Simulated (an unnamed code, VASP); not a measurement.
# NiS (Millerite) in two plane-wave programs, part 2 of 2

Wanted: the spread between two codes on one cell, functional and k mesh. The two relaxations start from unlike cells of this crystal (the structure described is the unnamed code's start), so only their ends are compared.

VASP 6.6.1 and the unnamed code.

So far: Set-up; the unnamed code: relaxation of cell and atoms, PBE.

**3. VASP: relaxation of cell and atoms, PBE**

Level of this step: PBE, zero-moment start; plane waves and PAW (Ni, S) (VASP).

Its own start cell and the same functional, mesh and smearing now go to VASP, with its own data sets.

Lines of VASP's logs that name or quote its potential files are left out.

File INCAR:

```
SYSTEM = NiS
PREC = Accurate
ENCUT = 600
EDIFF = 1E-07
NELM = 200
ISMEAR = 0
SIGMA = 0.1
LREAL = .FALSE.
ALGO = Normal
GGA = PE
NBANDS = 33
ISPIN = 2
MAGMOM = 0 0 -0 0 0 -0
LASPH = .TRUE.
LMAXMIX = 4
LORBIT = 11
LWAVE = .FALSE.
LCHARG = .FALSE.
ISIF = 3
IBRION = 2
NSW = 80
EDIFFG = -0.005
GGA_COMPAT = .FALSE.
NELMIN = 4
KPAR = 2
```

File POSCAR:

```
NiS
1.0
    4.7898405175      2.7654155940      1.0466455277
   -4.7898405175      2.7654155940      1.0466455277
    0.0000000000     -5.5308311879      1.0466455277
Ni S
3 3
Direct
    0.0020358990      0.2661564318      0.0020360263
    0.0020359663      0.0020359663      0.2661564245
    0.2661564318      0.0020358990      0.0020360263
    0.7263708398      0.3902286266      0.7263709723
    0.7263709123      0.7263709123      0.3902286142
    0.3902286266      0.7263708398      0.7263709723
```

File KPOINTS:

```
Automatic mesh
0
Gamma
9 9 9
0 0 0
```

Potentials, in the order of the species: Ni and S (PBE family, release 64).

On the command line:

```bash
> mpirun -np 2 vasp_std
```

Numbers of over 12 decimals in the logs are rounded to 6 here.

Output:

```text
[banner, memory and clock lines left out]
running    2 mpi-ranks, on    1 nodes
 distrk:  each k-point on    1 cores,    2 groups
 distr:  one band on    1 cores,    1 groups

 POSCAR found type information on POSCAR NiS
 POSCAR found :  2 types and       6 ions
 LDA part: xc-table for (Slater+PW92), standard interpolation
 POSCAR, INCAR and KPOINTS ok, starting setup
 FFT: planning ... GRIDC
 FFT: planning ... GRID_SOFT
 FFT: planning ... GRID
 WAVECAR not read
 entering main loop
       N       E                     dE             d eps       ncg     rms          rms(c)
DAV:   1     0.391802644331E+03    0.39180E+03   -0.23481E+04 11220   0.190E+03
DAV:   2     0.916045826899E+01   -0.38264E+03   -0.36202E+03 11241   0.394E+02
DAV:   3    -0.329941202829E+02   -0.42155E+02   -0.39998E+02 13204   0.142E+02
DAV:   4    -0.348452144832E+02   -0.18511E+01   -0.18375E+01 13673   0.287E+01
DAV:   5    -0.349114670806E+02   -0.66253E-01   -0.66200E-01 14424   0.557E+00    0.242E+01
DAV:   6    -0.384508169583E+02   -0.35393E+01   -0.53652E+01 14096   0.120E+02    0.302E+01
DAV:   7    -0.307919223680E+02    0.76589E+01   -0.19528E+01 12882   0.911E+01    0.814E+00
DAV:   8    -0.310516008018E+02   -0.25968E+00   -0.32096E+00 14755   0.109E+01    0.308E+00
DAV:   9    -0.309834596169E+02    0.68141E-01   -0.16361E-01 14964   0.658E+00    0.766E-01
DAV:  10    -0.309827734695E+02    0.68615E-03   -0.28285E-02 13145   0.936E-01    0.385E-01
DAV:  11    -0.309824127496E+02    0.36072E-03   -0.16646E-03 16614   0.321E-01    0.102E-01
DAV:  12    -0.309824410712E+02   -0.28322E-04   -0.32610E-04 17060   0.179E-01    0.468E-02
DAV:  13    -0.309824379538E+02    0.31174E-05   -0.61121E-05 13354   0.101E-01    0.261E-02
DAV:  14    -0.309824373746E+02    0.57916E-06   -0.10819E-05 13709   0.234E-02    0.133E-02
DAV:  15    -0.309824380815E+02   -0.70684E-06   -0.68524E-07 13515   0.129E-02    0.666E-03
DAV:  16    -0.309824376463E+02    0.43512E-06   -0.26534E-07 10452   0.989E-03    0.149E-03
DAV:  17    -0.309824376483E+02   -0.19927E-08   -0.16041E-07  7257   0.317E-03
   1 F= -.30982438E+02 E0= -.30974100E+02  d E =-.309824E+02  mag=     0.0000
 curvature:   0.00 expect dE= 0.000E+00 dE for cont linesearch  0.000E+00
 trial: gam= 0.00000 g(F)=  0.323E-05 g(S)=  0.211E-04 ort = 0.000E+00 (trialstep = 0.100E+01)
 search vector abs. value=  0.243E-04
 bond charge predicted
       N       E                     dE             d eps       ncg     rms          rms(c)
DAV:   1    -0.309827555065E+02   -0.31786E-03   -0.41442E-03 12657   0.788E-01    0.159E-01
DAV:   2    -0.309829255676E+02   -0.17006E-03   -0.34242E-03 12848   0.108E+00    0.178E-01
DAV:   3    -0.309824520544E+02    0.47351E-03   -0.11328E-03 13132   0.687E-01    0.336E-02
DAV:   4    -0.309824425944E+02    0.94600E-05   -0.10444E-04 11831   0.505E-02    0.186E-02
DAV:   5    -0.309824393261E+02    0.32683E-05   -0.67061E-06 16917   0.406E-02    0.761E-03
DAV:   6    -0.309824386122E+02    0.71392E-06   -0.24782E-06 13190   0.128E-02    0.395E-03
DAV:   7    -0.309824384973E+02    0.11488E-06   -0.17658E-07  7866   0.341E-03    0.258E-03
DAV:   8    -0.309824385437E+02   -0.46434E-07   -0.51995E-08  6058   0.146E-03
   2 F= -.30982439E+02 E0= -.30974088E+02  d E =-.895392E-06  mag=    -0.0000
 trial-energy change:   -0.000001  1 .order   -0.000007   -0.000024    0.000010
 step:   0.4425(harm=  0.6993)  dis= 0.00005  next Energy=   -30.982442 (dE=-0.485E-05)
 reached required accuracy - stopping structural energy minimisation
```

OUTCAR, selected parts (step 3):

```text
ion  position               nearest neighbor table
   1  0.002  0.266  0.002-   4 2.26   6 2.26   5 2.26   6 2.36   5 2.36   2 2.53   3 2.53
   2  0.002  0.002  0.266-   5 2.26   4 2.26   6 2.26   6 2.36   4 2.36   3 2.53   1 2.53
   3  0.266  0.002  0.002-   6 2.26   4 2.26   5 2.26   4 2.36   5 2.36   2 2.53   1 2.53
   4  0.726  0.390  0.726-   1 2.26   2 2.26   3 2.26   2 2.36   3 2.36
   5  0.726  0.726  0.390-   2 2.26   1 2.26   3 2.26   3 2.36   1 2.36
   6  0.390  0.726  0.726-   3 2.26   2 2.26   1 2.26   2 2.36   1 2.36

  LATTYP: Found a trigonal (rhomboedric) cell.
 ALAT       =     5.6289928486
 COS(alpha) =    -0.4481403925

 Subroutine GETGRP returns: Found  6 space group operations
 (whereof  6 operations were pure point group operations)

The static configuration has the point symmetry C_3v.

 Found     85 irreducible k-points:

   k-points           NKPTS =     85   k-points in BZ     NKDIM =     85   number of bands    NBANDS=     33

   dimension x,y,z NGX =    48 NGY =   48 NGZ =   48
   dimension x,y,z NGXF=    96 NGYF=   96 NGZF=   96

   ENCUT  =  600.0 eV  44.10 Ry    6.64 a.u.  11.24 11.24 11.24*2*pi/ulx,y,z

   NELECT =      48.0000    total number of electrons

 k-points in reciprocal lattice and weights: Automatic mesh
   0.00000000  0.00000000  0.00000000       0.001
   0.11111111  0.00000000  0.00000000       0.008
   0.22222222  0.00000000  0.00000000       0.008
   0.33333333  0.00000000  0.00000000       0.008
   0.44444444  0.00000000  0.00000000       0.008
   0.11111111  0.11111111  0.00000000       0.008
   0.22222222  0.11111111 -0.00000000       0.016
   0.33333333  0.11111111 -0.00000000       0.016
   0.44444444  0.11111111 -0.00000000       0.016
[...]
0.44444444  0.44444444  0.44444444       0.003
  -0.44444444  0.44444444  0.44444444       0.008

 average (electrostatic) potential at core
       1 -83.6711       2 -83.6711       3 -83.6711       4 -84.4887       5 -84.4887
       6 -84.4887

 E-fermi :   8.1393

 spin component 1
 k-point     1 :       0.0000    0.0000    0.0000
  band No.  band energies     occupation
    ...
     19       6.3533      1.00000
     20       6.6061      1.00000
     21       6.6061      1.00000
     22       7.1857      1.00000
     23       7.9440      0.99713
     24       8.8758      0.00000
     25       8.8758      0.00000
     26       9.0668      0.00000
     27       9.0668      0.00000
     28      12.1555      0.00000
    ...

 k-point     2 :       0.1111    0.0000    0.0000
  band No.  band energies     occupation
    ...
     19       6.3111      1.00000
     20       6.6028      1.00000
     21       6.6388      1.00000
     22       7.2645      1.00000
     23       7.5783      1.00000
     24       8.2108      0.15593
     25       8.2395      0.07826
     26       9.2285      0.00000
     27       9.2656      0.00000
     28      12.9075      0.00000
    ...

 k-point     3 :       0.2222    0.0000    0.0000
  band No.  band energies     occupation
    ...
     21       6.7219      1.00000
     22       7.1025      1.00000
     23       7.4084      1.00000
     24       7.6041      1.00000
     25       7.6065      1.00000
     26       9.1788      0.00000
     27       9.2926      0.00000
     28      13.2111      0.00000
     29      14.0566      0.00000
     30      14.0812      0.00000
    ...

 k-point     4 :       0.3333    0.0000    0.0000
  band No.  band energies     occupation
    ...
     21       6.7197      1.00000
     22       6.8226      1.00000
     23       7.0696      1.00000
     24       7.4816      1.00000
     25       8.1121      0.64957
     26       8.9510      0.00000
     27       9.1111      0.00000
     28      11.9128      0.00000
     29      12.8015      0.00000
     30      13.6666      0.00000
    ...

 k-point     5 :       0.4444    0.0000    0.0000
  band No.  band energies     occupation
    ...
     20       6.5982      1.00000
     21       6.7066      1.00000
     22       6.8011      1.00000
     23       7.0243      1.00000
     24       7.2480      1.00000
     25       8.6306      0.00000
     26       8.7769      0.00000
     27       9.0132      0.00000
     28      11.2794      0.00000
     29      12.1353      0.00000
    ...

 k-point     6 :       0.1111    0.1111    0.0000
  band No.  band energies     occupation
    ...
     21       6.6802      1.00000
     22       7.2679      1.00000
     23       7.3363      1.00000
     24       7.5207      1.00000
     25       7.5305      1.00000
     26       9.2754      0.00000
     27       9.3915      0.00000
     28      13.2341      0.00000
     29      13.8563      0.00000
     30      14.3787      0.00000
    ...

  Total       -0.0117888     -0.0117888     -0.0114627     -0.0000000     -0.0000000      0.0000000
  in kB       -0.2269054     -0.2269054     -0.2206277     -0.0000000     -0.0000000      0.0000000
  external PRESSURE =      -0.2248128 kB  Pullay stress =       0.0000000 kB

  energy-cutoff  :      600.00
  volume of cell :       83.24
      direct lattice vectors                 reciprocal lattice vectors
     4.790822905  2.765982775  1.046950938     0.104366204  0.060255858  0.318384865
    -4.790822905  2.765982775  1.046950938    -0.104366204  0.060255858  0.318384865
    -0.000000000 -5.531965551  1.046950938     0.000000000 -0.120511717  0.318384865

 POSITION                                       TOTAL-FORCE (eV/Angst)
 -----------------------------------------------------------------------------------
     -1.26547      0.73062      0.28303         0.001429     -0.000825     -0.001268
     -0.00000     -1.46124      0.28303        -0.000000      0.001650     -0.001268
      1.26547      0.73062      0.28303        -0.001429     -0.000825     -0.001268
      1.61047     -0.92980      1.92938        -0.002515      0.001452      0.001268
     -0.00000      1.85961      1.92938        -0.000000     -0.002905      0.001268
     -1.61047     -0.92980      1.92938         0.002515      0.001452      0.001268
 -----------------------------------------------------------------------------------
    total drift:                                0.000000      0.000675      0.000219

  FREE ENERGIE OF THE ION-ELECTRON SYSTEM (eV)
  ---------------------------------------------------
  free  energy   TOTEN  =       -30.9824385437 eV

  energy  without entropy=      -30.9657367604  energy(sigma->0) =      -30.97408765

 reached required accuracy - stopping structural energy minimisation

 total charge
# of ion       s       p       d       tot
------------------------------------------
    1        0.423   0.535   8.400   9.359
    2        0.423   0.535   8.400   9.359
    3        0.423   0.535   8.400   9.359
    4        1.346   2.303   0.000   3.648
    5        1.346   2.303   0.000   3.648
    6        1.346   2.303   0.000   3.648
--------------------------------------------------
tot          5.307   8.514  25.200  39.021

 magnetization (x)
# of ion       s       p       d       tot
------------------------------------------
    1       -0.000  -0.000  -0.000  -0.000
    2       -0.000  -0.000  -0.000  -0.000
    3       -0.000  -0.000  -0.000  -0.000
    4       -0.000   0.000   0.000   0.000
    5       -0.000   0.000   0.000   0.000
    6       -0.000   0.000   0.000   0.000
--------------------------------------------------
tot         -0.000   0.000  -0.000  -0.000

[... 1 further part left out ...]
```

This run allows spin, but its moments start at zero, where symmetry between the spins tends to hold them, although Ni can carry a moment. The run keeps the 6 symmetry operations of its start, so it cannot find a distortion of lower symmetry.

**4. Differences**

Known differences besides the potentials themselves: the data sets hold 72 valence electrons in the unnamed code (on its default PAW (the set named soft_2) files) and 48 in VASP; the cutoff is 420 eV in the unnamed code and 600 eV in VASP; the unnamed code adds a Pulay correction to the stress that steers its cell, VASP none. Total energies have different zeros and are not compared.

Compared:

```
                                         quantity  unnamed  VASP  difference
                                      volume (Å³)   83.17  83.24     -0.08 %
edge a after relaxation, in the typed setting (Å)   5.627  5.630     -0.06 %
```

**5. Summary of results**

| Quantity | Value |
| --- | --- |
| difference in volume (relaxation of cell and atoms, PBE) | -0.085 % |

The difference in volume is -0.085 % (relaxation of cell and atoms, PBE), within the 1.2 % picked in this series as the mark of a large difference, as far as the stopping tolerances let one tell. The data sets hold unlike numbers of valence electrons (72 in the unnamed code and 48 in VASP), so part of the differences may come from the potentials. How closely two codes agree says nothing of how well the functional describes the real material.

[Lines on the potential files, build, host, timing and source positions are cut from VASP's logs without a mark.]

[Logs are printed without paths, hosts, clocks, repeated set-up lines and the standing remarks that a program may print on its own settings, such as how far it seeks lower states.]

[Hosts, paths, dates, database ids (printed as entryN), source tags and the programs' standing remarks are cut or masked in the printed files.]

[VASP runs that did not converge can be left out without a line of their own.]
